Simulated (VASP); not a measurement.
HfGa:

```
CELL_PARAMETERS angstrom
3.30345 0.00000 0.00000
0.00000 3.30345 0.00000
0.00000 0.00000 3.30345
ATOMIC_POSITIONS crystal
Hf 0.50000 0.50000 0.50000
Ga 0.00000 0.00000 0.00000
```

The cell comes from a database or a generator and needn't be the stable form of this composition.

The cell isn't the ideal one: Zn -> Ga on all its sites, in the parent's cell.

| Property | Result |
| --- | --- |
| Program | VASP 6.6.1 |
| Task | relaxation of cell and atoms |
| Functional | PBE |
| Potentials or basis | VASP PAW PBE potentials, release 64 (Hf_pv, Ga_d) |
| Cutoff | 600 eV |
| k mesh | 12 × 12 × 12 |
| Occupations | gaussian, width 0.1 eV |
| Spin | no spin polarisation |

At the start: pressure 4.2 GPa; volume 18.02 Å³/atom.

Where does the relaxation end?

Over 3 steps the energy falls by 8.4 meV/atom and the volume is 18.68 Å³/atom (+3.6 %); space group Pm-3m (No. 221, to 0.05 Å).

The path:
```
step  energy change (eV)  largest force (eV/Å)  pressure (GPa)  volume (Å³)
   1              0.0000                0.0000            4.24        36.05
   2             -0.0037                0.0000           -3.20        38.60
   3             -0.0167                0.0000            0.00        37.36
```

Final structure:
```
Hf Ga
1.0
     3.34300    0.00000    0.00000
     0.00000    3.34300    0.00000
     0.00000    0.00000    3.34300
Hf Ga
1 1
Direct
  0.50000 0.50000 0.50000
  0.00000 0.00000 0.00000
```

The PBE cell relaxation behind this (2 atoms in its input) took 78 s on one MPI rank of Intel Xeon 6975P-C (Granite Rapids). Launch command: `mpirun -np 1 vasp_std > vasp.out`. The host was shared, so the time is rough.
